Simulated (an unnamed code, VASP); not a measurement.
# Cross-check of GaP between VASP and the unnamed code, part 2 of 2

One calculation is typed for both programs; each brings its own data sets. How far apart do they land? The structure shown is the end of the unnamed-code relaxation below.

VASP 6.6.1 and the unnamed code.

So far, gap on the k-mesh: step 4 (side by side) 1.13.

## Step 6: VASP: single point, PBE, pair 2 (continued)

Level of this step: PBE; plane waves and PAW (P, Ga_d) (VASP).

Numbers of over 12 decimals in the logs are rounded to 6 here.

From OUTCAR (step 6):

```text
  Total       -0.0235641     -0.0235641      0.2183725      0.0000000      0.0000000      0.0000000
  in kB       -0.9080754     -0.9080754      8.4152958      0.0000000      0.0000000      0.0000000
  external PRESSURE =       2.1997150 kB  Pullay stress =       0.0000000 kB

 POSITION                                       TOTAL-FORCE (eV/Angst)
 -----------------------------------------------------------------------------------
      4.14242      4.14242      4.08859        -0.000000     -0.000000     -0.000000
      0.00000      0.00000      0.00000         0.000000      0.000000      0.000000
 -----------------------------------------------------------------------------------
    total drift:                               -0.000001     -0.000001     -0.000001

  FREE ENERGIE OF THE ION-ELECTRON SYSTEM (eV)
  ---------------------------------------------------
  free  energy   TOTEN  =        -9.1266469436 eV

  energy  without entropy=       -9.1266469436  energy(sigma->0) =       -9.12664694

[... 1 part as in an earlier step ...]

[... 2 further parts left out ...]
[key lines of the parts left out:]
E-fermi :   5.1861
```

The run ends at a pressure of 0.22 GPa.

## Step 7: Differences

The two programs side by side:

```csv
quantity,unnamed code,VASP,difference
pressure (GPa),0.31,0.22,+0.09
gap on the k mesh (eV),1.515,1.514,+0.001
```

A gap on the mesh is an upper bound, since the band edges may lie between its points.

## Step 8: unnamed code: relaxation, PBE

This run makes the geometry at which the two programs are then compared. The cell compared in this pair holds 41.41 Å³, against 41.58 Å³ for the pair before.

The structure compared here is the end of the unnamed-code relaxation.

input.yaml reads:

```yaml
crystal:
  lattice:
    - [0.0, 2.761616248, 2.6981947368]
    - [2.761616248, 0.0, 2.6981947368]
    - [2.761616248, 2.761616248, 0.0]
  atoms:
    - { symbol: P, position: [0.75, 0.75, 0.75] }
    - { symbol: Ga, position: [0.0, 0.0, 0.0] }
  conventional_axes: [[-1, 1, 1], [1, -1, 1], [1, 1, -1]]
kpoints:
  mp_grid: { grid: [12, 12, 12] }
hamiltonian:
  xc: pbe
  pseudopotentials: { kind: paw, paw: { folder: soft_1 } }
scf:
  occupations: { method: fixed }
output:
  forces: true
  stress: true
  eigenvalues: true
relax:
  adjacent_minimum: "off"
  f_tol: 0.001
  max_steps: 60
  cell: { stress_tol: 0.01, fix: [c, angles] }
```

Command:

```bash
$ dft run input.yaml --threads 4 --pin off --max-ram 10240MiB --backend cpu --events-out ev --progress --plain --runs-dir out
```

Output:

```text
[...]
Crystal: 2 atoms, lattice volume = 41.156 Å³
Basis set: ecut = 420 eV, 829 PW (Γ), exchange–correlation on 54×54×54 points (8 copies of the dense FFT grid, shifted against one another)
Bands: 13, of which v1, the nominal top of the filled ones, is band 9 counted from 1 (8 counted from 0)
Symmetry: 8 space group operations
[...]
k-points: 163 of 1728 (time reversal used)
[...]
k-point 162: bands = [... 5 lower, -2.5980, 0.2565, 4.0678, 4.0678, 8.3761, 8.4686, 17.1923, 17.1923]
--- Relaxed structure (3 steps of the walk, 3 accepted, 1 SCFs on fresh bases) ---
[...]
cell:  # Å, volume = 41.4124 Å³
    - [0, 2.770215, 2.6981947368]
    - [2.770215, 0, 2.6981947368]
    - [2.770215, 2.770215, 0]
  atoms:
    - { symbol: P, position: [0.750000, 0.750000, 0.750000] }
    - { symbol: Ga, position: [0, 0, 0] }
[key lines of the parts left out:]
SCF converged after 7 iterations
Free energy (F): -4539.560077 eV
Fermi energy:    6.880505 eV
P = ⅓ Tr σ = 0.6124 GPa (6.124 kbar)
```

It took 9.5 s on 4 threads of Arm Neoverse V1, shared host; peak memory 0.43 GiB.

For the gap on the k-mesh, step 4 gave 1.13; this run, with cell volume +0.8 %, gives 1.39.

## Step 9: VASP: single point, PBE, pair 3

The same cell, functional and mesh now go to VASP, with its own data sets.

INCAR reads:

```
SYSTEM = GaP
PREC = Accurate
ENCUT = 500
EDIFF = 1E-06
NELM = 120
ISMEAR = 0
SIGMA = 0.01
LREAL = .FALSE.
ALGO = Normal
GGA = PE
NBANDS = 15
LORBIT = 11
LWAVE = .FALSE.
LCHARG = .FALSE.
ISIF = 2
LASPH = .TRUE.
GGA_COMPAT = .FALSE.
EFERMI = MIDGAP
KPAR = 2
```

POSCAR reads:

```
GaP
1.0
    0.0000000000      2.7702150186      2.6981947368
    2.7702150186      0.0000000000      2.6981947368
    2.7702150186      2.7702150186      0.0000000000
P Ga
1 1
Direct
    0.7500000000      0.7500000000      0.7500000000
    1.0000000000      1.0000000000      1.0000000000
```

KPOINTS reads:

```
Automatic mesh
0
Gamma
12 12 12
0 0 0
```

The projector-augmented-wave data sets are P and Ga_d (PBE family, release 64).

Command:

```bash
$ mpirun -np 2 vasp_std
```

Output:

```text
[... set-up lines as in an earlier step ...]
 entering main loop
       N       E                     dE             d eps       ncg     rms          rms(c)
DAV:   1     0.812416554702E+02    0.81242E+02   -0.89422E+03  5064   0.168E+03
DAV:   2    -0.302770240092E+01   -0.84269E+02   -0.80302E+02  5548   0.316E+02
DAV:   3    -0.927971144027E+01   -0.62520E+01   -0.62279E+01  6157   0.685E+01
DAV:   4    -0.938315283570E+01   -0.10344E+00   -0.10341E+00  6033   0.960E+00
[...]
DAV:  10    -0.912294602650E+01   -0.69167E-04   -0.11364E-04  7591   0.111E-01    0.423E-02
DAV:  11    -0.912301859699E+01   -0.72570E-04   -0.10300E-04  5695   0.886E-02    0.539E-03
DAV:  12    -0.912301819190E+01    0.40508E-06   -0.31317E-06  6128   0.244E-02
   1 F= -.91230182E+01 E0= -.91230182E+01  d E =0.000000E+00
```

OUTCAR, selected parts (step 9):

```text
  Total       -0.0237259     -0.0237259      0.4507093      0.0000000     -0.0000000     -0.0000000
  in kB       -0.9179146     -0.9179146     17.4372058      0.0000000     -0.0000000     -0.0000000
  external PRESSURE =       5.2004589 kB  Pullay stress =       0.0000000 kB

 POSITION                                       TOTAL-FORCE (eV/Angst)
 -----------------------------------------------------------------------------------
      4.15532      4.15532      4.04729        -0.000000     -0.000000      0.000000
      0.00000      0.00000      0.00000         0.000000      0.000000     -0.000000
 -----------------------------------------------------------------------------------
    total drift:                               -0.000003     -0.000003     -0.000008

  FREE ENERGIE OF THE ION-ELECTRON SYSTEM (eV)
  ---------------------------------------------------
  free  energy   TOTEN  =        -9.1230181919 eV

  energy  without entropy=       -9.1230181919  energy(sigma->0) =       -9.12301819

[... 1 part as in an earlier step ...]

[... 2 further parts left out ...]
[key lines of the parts left out:]
E-fermi :   5.2065
```

The run ends at a pressure of 0.52 GPa.

## Step 10: Side by side

Both answers:

```csv
quantity,unnamed code,VASP,difference
pressure (GPa),0.61,0.52,+0.09
gap on the k mesh (eV),1.386,1.385,+0.001
```

A gap on the mesh is an upper bound, since the band edges may lie between its points.

## Step 11: What came out

| Property | Result |
| --- | --- |
| difference in gap on the k mesh (single point, PBE, pair 1) | 0.0011 eV |
| difference in gap on the k mesh (single point, PBE, pair 2) | 0.0011 eV |
| difference in gap on the k mesh (single point, PBE, pair 3) | 0.0011 eV |

What this shows: The difference in gap on the k mesh is 0.0011 eV (single point, PBE, pair 3), within the 0.08 eV picked in this series as the mark of a large difference. 4 further pairs of this series are not shown here. Such differences can come from data sets, numerical settings and the points named under the comparisons, not from the functional's error against experiment.

[Lines on the potential files, build, host, timing and source positions are cut from VASP's logs without a mark.]

[Logs are printed without paths, hosts, clocks, repeated set-up lines and the standing remarks that a program may print on its own settings, such as how far it seeks lower states.]

[Hosts, paths, dates, database ids (printed as entryN), source tags and the programs' standing remarks are cut or masked in the printed files.]

[VASP runs that did not converge can be left out without a line of their own.]
